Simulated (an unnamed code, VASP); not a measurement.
## ZrF4: VASP beside the unnamed code

One calculation is typed for both programs; each brings its own data sets and cutoff. How far apart do they land? The structure shown is the end of the VASP relaxation below.

Main program and level: unnamed code; plane waves, with VASP 6.6.1 beside it; single point at PBEsol and band structure at PBEsol.

### Step 1. Starting point

The cell holds 10 atoms: 8 F and 2 Zr. Cell: a = 4.231 Å, b = 4.231 Å, c = 38.477 Å, α = 90.0°, β = 90.0°, γ = 90.0°. It derives from ZrF4. As first built, before any earlier steps moved the atoms: kind sheets cut from a layered crystal; sheets 2. Vacuum lies along c.

Structure file:

```cif
data_structure
_symmetry_space_group_name_H-M 'P 1'
_symmetry_Int_Tables_number 1
_cell_length_a 4.2310
_cell_length_b 4.2310
_cell_length_c 38.4770
_cell_angle_alpha 90.000
_cell_angle_beta 90.000
_cell_angle_gamma 90.000
_cell_volume 688.80
loop_
_atom_site_label
_atom_site_type_symbol
_atom_site_fract_x
_atom_site_fract_y
_atom_site_fract_z
_atom_site_occupancy
F1 F 0.00000 0.00000 0.80423 1
F2 F 0.00000 0.50000 0.75453 1
F3 F 0.50000 0.00000 0.75453 1
F4 F 0.00000 0.00000 0.70480 1
F5 F 0.00000 0.00000 0.29520 1
F6 F 0.00000 0.50000 0.24547 1
F7 F 0.50000 0.00000 0.24547 1
F8 F 0.00000 0.00000 0.19577 1
Zr9 Zr 0.00000 0.00000 0.75451 1
Zr10 Zr 0.00000 0.00000 0.24549 1
```

### Step 2. VASP: relaxation, PBEsol

This run makes the geometry at which the two programs are then compared.

Lines of VASP's logs that name or quote its potential files are left out.

File INCAR:

```
SYSTEM = ZrF4
PREC = Normal
ENCUT = 400
EDIFF = 1E-05
NELM = 120
ISMEAR = 0
SIGMA = 0.05
LREAL = .FALSE.
ALGO = Fast
GGA = PS
NBANDS = 50
LORBIT = 11
LWAVE = .FALSE.
LCHARG = .FALSE.
KPAR = 4
IBRION = 2
NSW = 40
ISIF = 2
EDIFFG = -0.03
POTIM = 0.4
MAXMIX = 40
IDIPOL = 3
LDIPOL = .TRUE.
DIPOL = 0.5 0.5 0.5
```

File POSCAR:

```
ZrF4
1.0
    4.2310180000      0.0000000000      0.0000000000
    0.0000000000      4.2310180000      0.0000000000
    0.0000000000      0.0000000000     38.4770188980
F Zr
8 2
Direct
    0.0000000000      0.0000000000      0.8050784540
    0.0000000000      0.5000000000      0.7545103100
    0.5000000000      0.0000000000      0.7545103100
    0.0000000000      0.0000000000      0.7039421650
    0.0000000000      0.0000000000      0.2960578350
    0.0000000000      0.5000000000      0.2454896900
    0.5000000000      0.0000000000      0.2454896900
    0.0000000000      0.0000000000      0.1949215460
    0.0000000000      0.0000000000      0.7545103100
    0.0000000000      0.0000000000      0.2454896900
```

File KPOINTS:

```
Automatic mesh
0
Gamma
6 6 1
0 0 0
```

Potentials, in the order of the species: F and Zr_sv (PBE family, release 64).

On the command line:

```
$ mpirun -np 4 vasp_std
```

Numbers of over 12 decimals in the logs are rounded to 6 here.

The program printed:

```text
[banner, memory and clock lines left out]
running    4 mpi-ranks, on    1 nodes
 distrk:  each k-point on    1 cores,    4 groups
 distr:  one band on    1 cores,    1 groups

 POSCAR found type information on POSCAR F Zr
 POSCAR found :  2 types and      10 ions
|                                                                             |
|               ----> ADVICE to this user running VASP <----                  |
|                                                                             |
|     You enforced a specific xc type in the INCAR file but a different       |
|     [... a line on the potential file left out ...]
|     I HOPE YOU KNOW WHAT YOU ARE DOING!                                     |
|                                                                             |

 LDA part: xc-table for (Slater+PW92), standard interpolation
 POSCAR, INCAR and KPOINTS ok, starting setup
 FFT: planning ... GRIDC
 FFT: planning ... GRID_SOFT
 FFT: planning ... GRID
 WAVECAR not read
 entering main loop
       N       E                     dE             d eps       ncg     rms          rms(c)
DAV:   1     0.804845833885E+03    0.80485E+03   -0.32115E+04  1280   0.103E+03
DAV:   2     0.471441302832E+02   -0.75770E+03   -0.73083E+03  1410   0.310E+02
DAV:   3    -0.751016168793E+02   -0.12225E+03   -0.12171E+03  1354   0.132E+02
DAV:   4    -0.794737998006E+02   -0.43722E+01   -0.43531E+01  1456   0.242E+01
DAV:   5    -0.796798801822E+02   -0.20608E+00   -0.20599E+00  1440   0.359E+00    0.367E+01
RMM:   6    -0.696795631792E+02    0.10000E+02   -0.34213E+01  1003   0.239E+01    0.170E+01
RMM:   7    -0.695153101762E+02    0.16425E+00   -0.55630E+00  1113   0.713E+00    0.605E+00
RMM:   8    -0.694612456863E+02    0.54064E-01   -0.11712E+00  1125   0.524E+00    0.152E+00
RMM:   9    -0.694646459762E+02   -0.34003E-02   -0.41709E-01  1183   0.232E+00    0.101E+00
RMM:  10    -0.694639758122E+02    0.67016E-03   -0.97492E-02  1270   0.112E+00    0.425E-01
RMM:  11    -0.694693879408E+02   -0.54121E-02   -0.48019E-02  1324   0.708E-01    0.196E-01
RMM:  12    -0.694716261796E+02   -0.22382E-02   -0.13962E-02  1373   0.399E-01    0.163E-01
RMM:  13    -0.694729501814E+02   -0.13240E-02   -0.66742E-03  1402   0.264E-01    0.651E-02
RMM:  14    -0.694735556566E+02   -0.60548E-03   -0.35591E-03  1481   0.156E-01    0.352E-02
RMM:  15    -0.694745823074E+02   -0.10267E-02   -0.16702E-03  1361   0.139E-01    0.309E-02
RMM:  16    -0.694748876765E+02   -0.30537E-03   -0.10454E-03  1348   0.923E-02    0.682E-03
RMM:  17    -0.694749897938E+02   -0.10212E-03   -0.45053E-04  1191   0.571E-02    0.945E-03
RMM:  18    -0.694750514331E+02   -0.61639E-04   -0.21131E-04  1073   0.416E-02    0.622E-03
RMM:  19    -0.694750760191E+02   -0.24586E-04   -0.12207E-04   946   0.298E-02    0.974E-03
RMM:  20    -0.694750903915E+02   -0.14372E-04   -0.65043E-05   873   0.241E-02    0.546E-03
RMM:  21    -0.694750975749E+02   -0.71834E-05   -0.39783E-05   851   0.194E-02
   1 F= -.69475098E+02 E0= -.69475098E+02  d E =-.694751E+02
 curvature:   0.00 expect dE= 0.000E+00 dE for cont linesearch  0.000E+00
 trial: gam= 0.00000 g(F)=  0.112E+00 g(S)=  0.000E+00 ort = 0.000E+00 (trialstep = 0.100E+01)
 search vector abs. value=  0.112E+00
 bond charge predicted
       N       E                     dE             d eps       ncg     rms          rms(c)
DAV:   1    -0.694929464751E+02   -0.17856E-01   -0.32993E+01  1168   0.236E+01    0.250E+00
RMM:   2    -0.695782262932E+02   -0.85280E-01   -0.55735E-01  1067   0.364E+00    0.328E+00
RMM:   3    -0.695503827388E+02    0.27844E-01   -0.90915E-02  1080   0.130E+00    0.170E+00
RMM:   4    -0.695299138089E+02    0.20469E-01   -0.46780E-02  1105   0.992E-01    0.731E-01
RMM:   5    -0.695284091160E+02    0.15047E-02   -0.27281E-02  1138   0.754E-01    0.214E-01
RMM:   6    -0.695297342807E+02   -0.13252E-02   -0.43313E-03  1215   0.322E-01    0.160E-01
RMM:   7    -0.695305302503E+02   -0.79597E-03   -0.15234E-03  1191   0.169E-01    0.202E-01
RMM:   8    -0.695306584622E+02   -0.12821E-03   -0.75941E-04  1171   0.110E-01    0.145E-01
RMM:   9    -0.695308701520E+02   -0.21169E-03   -0.31978E-04  1125   0.623E-02    0.739E-02
RMM:  10    -0.695309914929E+02   -0.12134E-03   -0.17467E-04   921   0.477E-02    0.237E-02
RMM:  11    -0.695310126200E+02   -0.21127E-04   -0.63613E-05   757   0.249E-02    0.906E-03
RMM:  12    -0.695310223453E+02   -0.97253E-05   -0.33051E-05   682   0.158E-02
   2 F= -.69531022E+02 E0= -.69531022E+02  d E =-.559248E-01
 trial-energy change:   -0.055925  1 .order   -0.054930   -0.111744    0.001884
 step:   0.9842(harm=  0.9834)  dis= 0.03258  next Energy=   -69.531037 (dE=-0.559E-01)
 reached required accuracy - stopping structural energy minimisation
```

Hardware: 4 MPI ranks of AMD EPYC 7R43 (Zen 3), shared host.

From OUTCAR (step 2):

```text
ion  position               nearest neighbor table
   1  0.000  0.000  0.805-   9 1.95
   2  0.000  0.500  0.755-   9 2.12   9 2.12
   3  0.500  0.000  0.755-   9 2.12   9 2.12
   4  0.000  0.000  0.704-   9 1.95
   5  0.000  0.000  0.296-  10 1.95
   6  0.000  0.500  0.245-  10 2.12  10 2.12
   7  0.500  0.000  0.245-  10 2.12  10 2.12
   8  0.000  0.000  0.195-  10 1.95
   9  0.000  0.000  0.755-   1 1.95   4 1.95   3 2.12   2 2.12   2 2.12   3 2.12
  10  0.000  0.000  0.245-   8 1.95   5 1.95   7 2.12   6 2.12   6 2.12   7 2.12

  LATTYP: Found a simple tetragonal cell.
 ALAT       =     4.2310180000
 C/A-ratio  =     9.0940333740

 Subroutine GETGRP returns: Found 16 space group operations
 (whereof 16 operations were pure point group operations)

The static configuration has the point symmetry D_4h.

 Found     10 irreducible k-points:

   k-points           NKPTS =     10   k-points in BZ     NKDIM =     10   number of bands    NBANDS=     50

   dimension x,y,z NGX =    24 NGY =   24 NGZ =  192
   dimension x,y,z NGXF=    48 NGYF=   48 NGZF=  384

   ENCUT  =  400.0 eV  29.40 Ry    5.42 a.u.   6.90  6.90 62.75*2*pi/ulx,y,z

   NELECT =      80.0000    total number of electrons

 k-points in reciprocal lattice and weights: Automatic mesh
   0.00000000  0.00000000  0.00000000       0.028
   0.16666667  0.00000000  0.00000000       0.111
   0.33333333  0.00000000  0.00000000       0.111
   0.50000000  0.00000000  0.00000000       0.056
   0.16666667  0.16666667  0.00000000       0.111
   0.33333333  0.16666667  0.00000000       0.222
   0.50000000  0.16666667  0.00000000       0.111
   0.33333333  0.33333333  0.00000000       0.111
   0.50000000  0.33333333  0.00000000       0.111
   0.50000000  0.50000000  0.00000000       0.028

 dipolmoment           0.000000      0.000000     -0.000000 electrons x Angstroem

 average (electrostatic) potential at core
       1 -84.0308       2 -85.9286       3 -85.9286       4 -84.0394       5 -84.0394
       6 -85.9286       7 -85.9286       8 -84.0308       9 -89.9612      10 -89.9612

 E-fermi :  -8.0990

 k-point     1 :       0.0000    0.0000    0.0000
  band No.  band energies     occupation
    ...
     36      -8.7627      2.00000
     37      -8.7624      2.00000
     38      -8.7624      2.00000
     39      -8.4304      2.00000
     40      -8.4291      2.00000
     41      -3.8431      0.00000
     42      -3.8431      0.00000
     43      -2.1942      0.00000
     44      -2.1941      0.00000
     45      -2.1938      0.00000
    ...

 k-point     2 :       0.1667    0.0000    0.0000
  band No.  band energies     occupation
    ...
     36      -8.7991      2.00000
     37      -8.7611      2.00000
     38      -8.7608      2.00000
     39      -8.4265      2.00000
     40      -8.4263      2.00000
     41      -3.5892      0.00000
     42      -3.5892      0.00000
     43      -2.1849      0.00000
     44      -2.1848      0.00000
     45      -2.0210      0.00000
    ...

 k-point     3 :       0.3333    0.0000    0.0000
  band No.  band energies     occupation
    ...
     36      -8.8663      2.00000
     37      -8.7581      2.00000
     38      -8.7580      2.00000
     39      -8.4229      2.00000
     40      -8.4225      2.00000
     41      -3.0779      0.00000
     42      -3.0779      0.00000
     43      -2.1664      0.00000
     44      -2.1662      0.00000
     45      -1.6503      0.00000
    ...

  Total      -12.9864805    -12.9864805     -9.1927996      0.0000000      0.0000000      0.0000000
  in kB      -30.2072289    -30.2072289    -21.3829298      0.0000000      0.0000000      0.0000000
  external PRESSURE =     -27.2657959 kB  Pullay stress =       0.0000000 kB

  energy-cutoff  :      400.00
  volume of cell :      688.80
      direct lattice vectors                 reciprocal lattice vectors
     4.231018000  0.000000000  0.000000000     0.236349739  0.000000000  0.000000000
     0.000000000  4.231018000  0.000000000     0.000000000  0.236349739  0.000000000
     0.000000000  0.000000000 38.477018898     0.000000000  0.000000000  0.025989539

 POSITION                                       TOTAL-FORCE (eV/Angst)
 -----------------------------------------------------------------------------------
      4.23102      0.00000     30.94447         0.000000      0.000000      0.011957
      4.23102      2.11551     29.03187        -0.000000      0.000000      0.011989
      2.11551      0.00000     29.03187        -0.000000      0.000000      0.011989
      4.23102      4.23102     27.11870         0.000000      0.000000     -0.017093
      0.00000      4.23102     11.35832        -0.000000      0.000000      0.017093
      0.00000      2.11551      9.44515        -0.000000     -0.000000     -0.011989
      2.11551      0.00000      9.44515         0.000000      0.000000     -0.011989
      0.00000      4.23102      7.53255         0.000000     -0.000000     -0.011957
      0.00000      4.23102     29.03129        -0.000000      0.000000      0.020178
      0.00000      4.23102      9.44573        -0.000000      0.000000     -0.020178
 -----------------------------------------------------------------------------------
    total drift:                                0.000000     -0.000000      0.000000

  FREE ENERGIE OF THE ION-ELECTRON SYSTEM (eV)
  ---------------------------------------------------
  free  energy   TOTEN  =       -69.5310223453 eV

  energy  without entropy=      -69.5310223453  energy(sigma->0) =      -69.53102235

 reached required accuracy - stopping structural energy minimisation

 vacuum level on the upper side and lower side of the slab         1.788         1.788

 total charge
# of ion       s       p       d       tot
------------------------------------------
    1        1.781   4.346   0.000   6.127
    2        1.768   4.393   0.000   6.162
    3        1.768   4.393   0.000   6.162
    4        1.781   4.346   0.000   6.127
    5        1.781   4.346   0.000   6.127
    6        1.768   4.393   0.000   6.162
    7        1.768   4.393   0.000   6.162
    8        1.781   4.346   0.000   6.127
    9        2.164   6.072   1.330   9.566
   10        2.164   6.072   1.330   9.566
--------------------------------------------------
tot         18.525  47.100   2.660  68.285

[... 3 further parts left out ...]
```

CONTCAR:

```
ZrF4
   1.00000000000000
     4.2310179999999997    0.0000000000000000    0.0000000000000000
     0.0000000000000000    4.2310179999999997    0.0000000000000000
     0.0000000000000000    0.0000000000000000   38.4770188979999972
  F               Zr
     8     2
Direct
     1.0000000000000000    0.0000000000000000    0.8042324204099444
     1.0000000000000000    0.5000000000000000    0.7545250209474639
     0.5000000000000000    0.0000000000000000    0.7545250209474639
     1.0000000000000000    1.0000000000000000    0.7048025732592705
     0.0000000000000000    1.0000000000000000    0.2951974267407294
     0.0000000000000000    0.5000000000000000    0.2454749790525362
     0.5000000000000000    0.0000000000000000    0.2454749790525362
     0.0000000000000000    1.0000000000000000    0.1957675795900556
     0.0000000000000000    1.0000000000000000    0.7545097496655815
     0.0000000000000000    1.0000000000000000    0.2454902503344185
```

The run keeps the 16 symmetry operations of its start, so it cannot find a distortion of lower symmetry.

[end of part 1 of 2]

[Lines on the potential files, build, host, timing and source positions are cut from VASP's logs without a mark.]

[Logs are printed without paths, hosts, clocks, repeated set-up lines and the standing remarks that a program may print on its own settings, such as how far it seeks lower states.]

[Hosts, paths, dates, database ids (printed as entryN), source tags and the programs' standing remarks are cut or masked in the printed files.]
